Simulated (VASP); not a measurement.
# A few sheets of MoS2 in VASP

Wanted: how a few sheets of MoS2 relaxes, and what it costs to take an electron out.

Method: LDA, no spin polarisation; plane waves and PAW (S, Mo), in VASP 6.6.1.

Report form: the programs' logs are mostly left out.

## 1. The starting structure

The cell holds 9 atoms: 6 S and 3 Mo. Cell: a = 3.171 Å, b = 3.171 Å, c = 30.287 Å, α = 90.0°, β = 90.0°, γ = 120.0°. It derives from MoS2. A few sheets cut from a layered arrangement of the crystal. Vacuum lies along c.

Structure file:

```cif
data_structure
_symmetry_space_group_name_H-M 'P 1'
_symmetry_Int_Tables_number 1
_cell_length_a 3.1710
_cell_length_b 3.1710
_cell_length_c 30.2875
_cell_angle_alpha 90.000
_cell_angle_beta 90.000
_cell_angle_gamma 120.000
_cell_volume 263.75
loop_
_atom_site_label
_atom_site_type_symbol
_atom_site_fract_x
_atom_site_fract_y
_atom_site_fract_z
_atom_site_occupancy
S1 S 0.66667 0.33333 0.75237 1
S2 S 0.33333 0.66667 0.65142 1
S3 S 0.00000 0.00000 0.55047 1
S4 S 0.66667 0.33333 0.44953 1
S5 S 0.33333 0.66667 0.34858 1
S6 S 0.00000 0.00000 0.24763 1
Mo7 Mo 0.00000 0.00000 0.70190 1
Mo8 Mo 0.33333 0.66667 0.50000 1
Mo9 Mo 0.66667 0.33333 0.29810 1
```

## 2. Relaxing the slab

All atoms relax at the fixed cell.

INCAR reads:

```
SYSTEM = MoS2
PREC = Normal
ENCUT = 300
EDIFF = 1E-05
NELM = 120
ISMEAR = 0
SIGMA = 0.05
LREAL = .FALSE.
ALGO = Fast
GGA = CA
NBANDS = 36
LORBIT = 11
LWAVE = .FALSE.
LCHARG = .FALSE.
KPAR = 4
IBRION = 2
NSW = 40
ISIF = 2
EDIFFG = -0.03
POTIM = 0.4
MAXMIX = 40
IDIPOL = 3
LDIPOL = .TRUE.
DIPOL = 0.5 0.5 0.5
```

POSCAR reads:

```
MoS2
1.0
    3.1710000000      0.0000000000      0.0000000000
   -1.5855000000      2.7461665550      0.0000000000
    0.0000000000      0.0000000000     30.2874916668
S Mo
6 3
Direct
    0.6666666670      0.3333333330      0.7523730230
    0.3333333330      0.6666666670      0.6514238140
    0.0000000000      0.0000000000      0.5504746050
    0.6666666670      0.3333333330      0.4495253950
    0.3333333330      0.6666666670      0.3485761860
    0.0000000000      0.0000000000      0.2476269770
    0.0000000000      0.0000000000      0.7018984180
    0.3333333330      0.6666666670      0.5000000000
    0.6666666670      0.3333333330      0.2981015820
```

KPOINTS reads:

```
Automatic mesh
0
Gamma
9 9 1
0 0 0
```

Potentials, in the order of the species: S and Mo (LDA family, release 64).

Started as:

```
$ mpirun -np 4 vasp_std
```

Elapsed: 2.1 min, on 4 MPI ranks of AMD EPYC 7R43, shared host; peak memory 0.61 GiB; 8.3 min of CPU time.

This run has no spin polarisation, so a moment on Mo, if there is one, isn't seen. The data set Mo keeps the semicore shell frozen, which is cheaper and a little less accurate. The run keeps the 12 symmetry operations of its start, so it cannot find a distortion of lower symmetry.

Relaxation path:

| step | energy less that of the first step (eV) | largest force (eV/Å) |
| --- | --- | --- |
| 1 | 0.0000 | 0.6634 |
| 2 | -0.0602 | 0.2458 |
| 3 | -0.0703 | 0.1003 |
| 4 | -0.0703 | 0.1028 |
| 5 | -0.0708 | 0.0637 |
| 6 | -0.0708 | 0.0630 |
| 7 | -0.0713 | 0.0565 |
| 8 | -0.0726 | 0.0571 |
| 9 | -0.0747 | 0.0918 |
| 10 | -0.0766 | 0.1736 |
| 11 | -0.0766 | 0.1666 |
| 12 | -0.0772 | 0.1753 |
| 13 | -0.0784 | 0.1681 |
| 14 | -0.0805 | 0.1736 |
| 15 | -0.0841 | 0.1746 |
| 16 | -0.0910 | 0.1846 |
| 17 | -0.1337 | 0.1810 |
| 18 | -0.1020 | 0.0484 |
| 19 | -0.1021 | 0.0424 |
| 20 | -0.1021 | 0.0186 |

The atoms that moved most (Å):

```
atom     dx     dy      dz  length
  S2  0.000  0.000  -0.263   0.263
  S5  0.000  0.000   0.263   0.263
 Mo9  0.000  0.000   0.227   0.227
 Mo7  0.000  0.000  -0.227   0.227
  S1  0.000  0.000  -0.193   0.193
  S6  0.000  0.000   0.193   0.193
  S4  0.000  0.000  -0.037   0.037
  S3  0.000  0.000   0.037   0.037
```

The relaxed structure:

```xyz
9
Lattice="3.1710 0.0000 0.0000 -1.5855 2.7462 0.0000 0.0000 0.0000 30.2875" Properties=species:S:1:pos:R:3
S     1.5855    0.9154   22.5948
S     0.0000    1.8308   19.4669
S     0.0000    0.0000   16.7095
S     1.5855    0.9154   13.5780
S     0.0000    1.8308   10.8206
S     0.0000    0.0000    7.6927
Mo    0.0000    0.0000   21.0314
Mo    0.0000    1.8308   15.1437
Mo    1.5855    0.9154    9.2561
```

This step gave:

- electronic cycles: 179
- electrons: 54
- free energy (TOTEN): -70.7943 eV
- energy at zero smearing: -70.7916 eV
- Fermi energy: 1.384 eV
- labelled metallic, from the levels on this mesh: yes
- dipole moment: 0, 0, 1.30e-4 e·Å

The run ended after 20 ionic steps, 0.102 eV below its first step, once the forces on the free atoms met EDIFFG = -0.03.

Only the dipole across the slab is computed (IDIPOL = 3); zeros along the plane are no results.

## 3. Potential and states of the slab

A static run writes the electrostatic potential without exchange and correlation (LVHAR), which is flat in the vacuum and gives the level to count from. The dipole correction cancels the field that unlike faces would set up across the vacuum.

INCAR reads:

```
SYSTEM = MoS2
PREC = Normal
ENCUT = 300
EDIFF = 1E-06
NELM = 120
ISMEAR = 0
SIGMA = 0.05
LREAL = .FALSE.
ALGO = Fast
GGA = CA
NBANDS = 49
LORBIT = 11
LWAVE = .FALSE.
LCHARG = .TRUE.
IDIPOL = 3
LDIPOL = .TRUE.
DIPOL = 0.5 0.5 0.5
LVHAR = .TRUE.
LVACPOTAV = .TRUE.
LELF = .TRUE.
NEDOS = 1500
```

POSCAR reads:

```
MoS2
1.0
    3.1710000000      0.0000000000      0.0000000000
   -1.5855000000      2.7461665550      0.0000000000
    0.0000000000      0.0000000000     30.2874916668
S Mo
6 3
Direct
    0.6666666670      0.3333333330      0.7460116613
    0.3333333330      0.6666666670      0.6427384118
    0.0000000000      0.0000000000      0.5516961773
    0.6666666670      0.3333333330      0.4483038227
    0.3333333330      0.6666666670      0.3572615882
    0.0000000000      0.0000000000      0.2539883387
    0.0000000000      0.0000000000      0.6943933197
    0.3333333330      0.6666666670      0.5000000000
    0.6666666670      0.3333333330      0.3056066803
```

KPOINTS is that of step 2.

KPOINTS_OPT reads:

```
Line mode
14
Line-mode
Reciprocal
  0.00000000   0.00000000   0.00000000 GAMMA
  0.50000000   0.00000000   0.00000000 M

  0.50000000   0.00000000   0.00000000 M
  0.33333333   0.33333333   0.00000000 K

  0.33333333   0.33333333   0.00000000 K
  0.00000000   0.00000000   0.00000000 GAMMA
```

Started as:

```
$ mpirun -np 4 vasp_std
```

Run time: 58 s. Hardware: 4 MPI ranks; peak memory 0.46 GiB.

This step gave:

```
electronic cycles                          : 25
Fermi energy                               : 1.387 eV
DOS at the Fermi level                     : 5.261 states/eV/cell
dipole moment                              : 0, 0, -2.20e-5 e·Å
vacuum levels                              : 6.855, 6.856 eV
work functions of the upper and lower face : 5.468, 5.469 eV
```

Electronic bands along the path, in eV, zero at the Fermi level; # counts the bands kept:

```csv
point,#18,#19,#20,#21,#22,#23,#24,#25
Γ,-0.84,-0.84,-0.36,-0.11,-0.11,-0.02,-0.02,0.02
0.46 of the way,-1.80,-1.39,-1.22,-1.06,0.48,0.75,0.82,0.91
M,-1.84,-1.62,-1.46,-1.32,1.19,1.19,1.20,1.82
0.54 of the way,-2.59,-0.64,-0.45,-0.32,1.06,1.11,1.13,1.49
K,-3.18,0.35,0.35,0.61,0.64,0.82,0.82,0.93
0.54 of the way,-1.85,-0.87,-0.71,-0.55,0.04,0.28,0.55,1.09
Γ,-0.84,-0.84,-0.36,-0.11,-0.11,-0.02,-0.02,0.02
```

Of the projections kept (S, Mo), the largest for each band there; the rest of the weight can lie on other orbitals:

| point | #18 | #19 | #20 | #21 | #22 | #23 | #24 | #25 |
| --- | --- | --- | --- | --- | --- | --- | --- | --- |
| Γ | Mo 0.98 | Mo 0.98 | Mo 0.62 | S 0.97 | S 0.97 | S 0.96 | S 0.96 | Mo 0.66 |
| M | Mo 0.77 | S 0.89 | S 0.88 | S 0.88 | Mo 1.00 | Mo 1.00 | Mo 1.00 | Mo 0.92 |
| K | S 0.66 | Mo 0.80 | Mo 0.80 | Mo 0.78 | Mo 0.77 | Mo 0.76 | Mo 0.76 | Mo 0.92 |
| Γ | Mo 0.98 | Mo 0.98 | Mo 0.62 | S 0.97 | S 0.97 | S 0.96 | S 0.96 | Mo 0.66 |

The density of states has structure finer than the step of the table below, so its rows give means over 1 eV, whole bins alone (the curve runs from -12.0 to 8.00 eV). Peaks (eV: height): total -4.7: 12.0, -4.1: 12.2, -3.7: 22.2, -2.8: 14.3; S p -4.7: 3.72, -4.1: 4.17, -3.7: 7.01, -2.8: 5.57; Mo s 6.7: 1.04, 7.0: 1.07, 7.5: 1.18, 7.8: 0.974; Mo d -3.7: 9.18, 0.7: 6.73, 1.2: 9.15, 1.6: 8.43.

The density of states by energy, zero at the Fermi level; means over each step; values in states/eV/cell:

```
energy (eV)  total    S p    Mo s   Mo d
         -8      0      0       0      0
         -7   1.07  0.318   0.122  0.203
         -6   6.12   1.91   0.316   1.39
         -5   7.08   2.24   0.178   1.83
         -4   10.0   3.25   0.157   3.58
         -3   6.63   2.61  0.0979   1.27
         -2   4.93   1.92  0.0282   1.25
         -1   4.62   1.12  0.0368   2.32
          0   3.47  0.980  0.0115   1.60
          1   6.60   1.25  0.0245   4.24
          2   4.63  0.476  0.0657   3.37
          3   6.25   1.52  0.0132   2.86
          4   3.75  0.739  0.0408   1.88
          5   1.37  0.204  0.0335  0.426
          6   2.88  0.176   0.215  0.159
          7   6.75  0.397   0.554  0.374
```

The planar average of the electrostatic potential oscillates, so the rows of the table below give means over windows of 1 Å about each position, cut where the curve ends. Its maxima inside the range that stand out by 2 % of the span (Å: eV): 8.5: -5.55, 10.1: -5.62, 12.2: 4.20, 14.4: -5.61, 15.9: -5.61, 18.1: 4.20, 20.2: -5.62, 21.8: -5.55. Its minima: 7.7: -14.8, 9.2: -9.28, 10.8: -14.8, 13.6: -14.8, 15.1: -9.27, 16.7: -14.8, 19.5: -14.8, 21.1: -9.28, 22.6: -14.8.

Zero at the Fermi level. Planar average of the electrostatic potential against height; means over each step:

height (Å), planar average of the electrostatic potential (eV) and a bar from the least value:
```
        0        5.5 ##############################
        1        5.5 ##############################
        2        5.5 ##############################
        3        5.5 ##############################
        4        5.5 ##############################
        5        5.5 ##############################
        6        5.1 #############################
        7       -2.3 ################
        8      -11.0 
        9       -8.0 ######
       10       -7.6 ######
       11      -10.7 #
       12        3.1 ##########################
       13       -4.4 ############
       14      -10.2 ##
       15       -8.2 #####
       16       -8.0 #####
       17       -9.2 ###
       18        3.4 ##########################
       19       -6.4 #########
       20       -9.3 ###
       21       -8.4 #####
       22       -8.8 ####
       23       -7.4 #######
       24        4.5 ############################
       25        5.4 ##############################
       26        5.5 ##############################
       27        5.5 ##############################
       28        5.5 ##############################
       29        5.5 ##############################
       30        5.5 ##############################
```

Density of states in the PAW spheres, an atom over height of the layer and energy from the Fermi level.

Values in states/eV, 22 rows by 9 columns, each cell a mean:
```
0.31 0.78 0.32 0.24 0.67 0.24 0.32 0.78 0.31
0.16 0.58 0.17 0.15 0.50 0.15 0.17 0.58 0.16
0.05 0.35 0.08 0.11 0.64 0.11 0.08 0.35 0.05
0.24 1.22 0.26 0.24 1.07 0.24 0.26 1.22 0.24
0.13 0.55 0.11 0.14 0.56 0.14 0.11 0.55 0.13
0.32 0.54 0.30 0.29 0.52 0.29 0.30 0.54 0.32
0.40 0.68 0.38 0.38 0.70 0.38 0.38 0.68 0.40
0.25 0.26 0.31 0.33 0.36 0.33 0.31 0.26 0.25
0.79 0.90 0.65 0.59 0.77 0.59 0.65 0.90 0.79
0.29 0.43 0.38 0.40 0.54 0.40 0.38 0.43 0.29
0.37 0.92 0.42 0.46 1.06 0.46 0.42 0.92 0.37
0.73 1.63 0.68 0.65 1.56 0.65 0.68 1.63 0.73
0.57 0.97 0.36 0.37 0.78 0.37 0.36 0.97 0.57
0.39 0.93 0.50 0.49 1.03 0.49 0.50 0.93 0.39
0.32 0.55 0.23 0.27 0.54 0.27 0.23 0.55 0.32
0.61 0.97 0.48 0.43 0.71 0.43 0.48 0.97 0.61
0.27 0.67 0.41 0.44 0.79 0.44 0.41 0.67 0.27
0.22 0.53 0.33 0.31 0.59 0.31 0.33 0.53 0.22
0.09 0.21 0.11 0.10 0.20 0.10 0.11 0.21 0.09
0.03 0.07 0.04 0.06 0.11 0.06 0.04 0.07 0.03
0.00 0.00 0.00 0.00 0.00 0.00 0.00 0.00 0.00
0.00 0.00 0.00 0.00 0.00 0.00 0.00 0.00 0.00
```
Columns: height of the layer (Å) from 7.7 to 22.6 (not evenly spaced); rows upwards: energy from the Fermi level (eV) from -7.9 to 0.5.

Valence density in the ca plane at fractional y = 0.000, with atoms of S and Mo within 0.2 Å of it. It is the smooth field of the valence electrons, not physical close to the nuclei.

Ten even steps from '0' (0.0 e/Å³) to '9' (1.1 e/Å³), each cell a mean:
```
00000000000000000388598321110000000001111249
00000000000000000147885322122110000112212236
00000000000000000012333333334321001234333333
00000000000000000001122333456531012455443322
00000000000000000001222333345431001355433322
00000000000000000124654322223210001123222234
00000000000000000269996321111100000011111248
00000000000000001397178421100000000000011259
```
Columns run along c (16.0 Å, from fractional 0.02 to 0.54 of the cell), rows up along a (3.2 Å). Atoms in or near the plane, at fractional coordinates: S at (0.25, 0.00).

Electrostatic potential energy in the ca plane at fractional y = 0.000, with atoms of S and Mo within 0.2 Å of it. With pseudopotentials it is smooth inside the atoms' cores, unlike the true potential.

Ten even steps from '0' (-43 eV) to '9' (7 eV), each cell a mean:
```
99999999999999999830004889999999999999999872
99999999999999999973247888899999999999988887
99999999999999999998888767788889999888877778
99999999999999999999998666777789999877766678
99999999999999999999988766787889999877776678
99999999999999999987678777888899999988887788
99999999999999999850006888999999999999998884
99999999999999999820003899999999999999999871
```
Columns run along c (16.0 Å, from fractional 0.02 to 0.54 of the cell; values clipped at the 3rd and 97th percentile), rows up along a (3.2 Å). Atoms in or near the plane, at fractional coordinates: S at (0.25, 0.00).

ELF in the ca plane at fractional y = 0.000, with atoms of S and Mo within 0.2 Å of it. It is the smooth field of the valence electrons, not physical close to the nuclei.

Ten even steps from '0' (0.00) to '9' (0.93), each cell a mean:
```
00000000000001568998578532111000000011112368
00000000000000346898887422234431002344322257
00000000000000112456664212367763114777531124
00000000000000000011222211378885126888631122
00000000000002000234443212378874115788631123
00000000000001335788886322356542013555422246
00000000000001568998788522222110000122222368
00000000000002369997367631100000000000012477
```
Columns run along c (16.0 Å, from fractional 0.02 to 0.54 of the cell), rows up along a (3.2 Å). Atoms in or near the plane, at fractional coordinates: S at (0.25, 0.00).

The map of layer states is cut here 0.5 eV above the Fermi level, so it leaves out the states above that.

The vacuum level lies 5.47 eV above the Fermi level at the upper face; both faces agree, as the slab has next to no dipole.

The program found no field-free point at its default tolerance, but its printed level agrees with the flat part of the planar average.

On this mesh the fine structure of the density of states is sampling noise, and high empty states may be cut by the number of bands.

## 4. Derived quantities

This step: slab, LDA; plane waves and PAW (VASP 6.6.1).

Derived from the runs above.

## 5. Slab, other settings

This step: LDA, no spin polarisation; plane waves and PAW (S, Mo) (VASP 6.6.1).

The run is repeated with some settings moved, to see what they change.

INCAR reads:

```
SYSTEM = MoS2
PREC = Normal
ENCUT = 400
EDIFF = 1E-06
NELM = 120
ISMEAR = 1
SIGMA = 0.3
LREAL = .FALSE.
ALGO = Fast
GGA = CA
NBANDS = 36
LORBIT = 11
LWAVE = .FALSE.
LCHARG = .FALSE.
KPAR = 4
IDIPOL = 3
LDIPOL = .TRUE.
DIPOL = 0.5 0.5 0.5
LVHAR = .TRUE.
LVACPOTAV = .TRUE.
```

POSCAR is that of step 3.

KPOINTS reads:

```
Automatic mesh
0
Gamma
2 2 1
0 0 0
```

Started as:

```
$ mpirun -np 4 vasp_std
```

Elapsed: 15 s, on 4 MPI ranks; peak memory 0.52 GiB; 55 s of CPU time.

Settings moved on purpose: ENCUT = 400, ISMEAR = 1, SIGMA = 0.3 and a k-mesh of 2×2×1 in place of 9×9×1. The run ended without an error; the comparison shows what it cost.

Against the run that it repeats, NBANDS also differs.

The two runs compared:

```
                    quantity  this run  the run it repeats  difference
energy at zero smearing (eV)   -69.035             -70.792        1.76
    free energy (TOTEN) (eV)   -69.049             -70.794        1.74
           Fermi energy (eV)    1.0987              1.3874      -0.289
           electronic cycles        34                  25           9
```

The total energy moves by 195.2 meV an atom.

## 6. Summary of results

```yaml
work_function_of_the_slab: 5.47 eV
```

The work function is 5.47 eV at both faces. The atom that ends on top (S) moved inwards by 0.19 Å, counted from the mean of all atoms. The cell in the plane was kept as given and was not relaxed here.

[Lines on the potential files, build, host, timing and source positions are cut from VASP's logs without a mark.]

[Logs are printed without paths, hosts, clocks, repeated set-up lines and the standing remarks that a program may print on its own settings, such as how far it seeks lower states.]

[Hosts, paths, dates, database ids (printed as entryN), source tags and the programs' standing remarks are cut or masked in the printed files.]

[In band tables of VASP the shares of atoms and orbitals are scaled to a sum of 1 inside the atoms' spheres.]

[Runs that stopped without an error message from VASP are left out.]
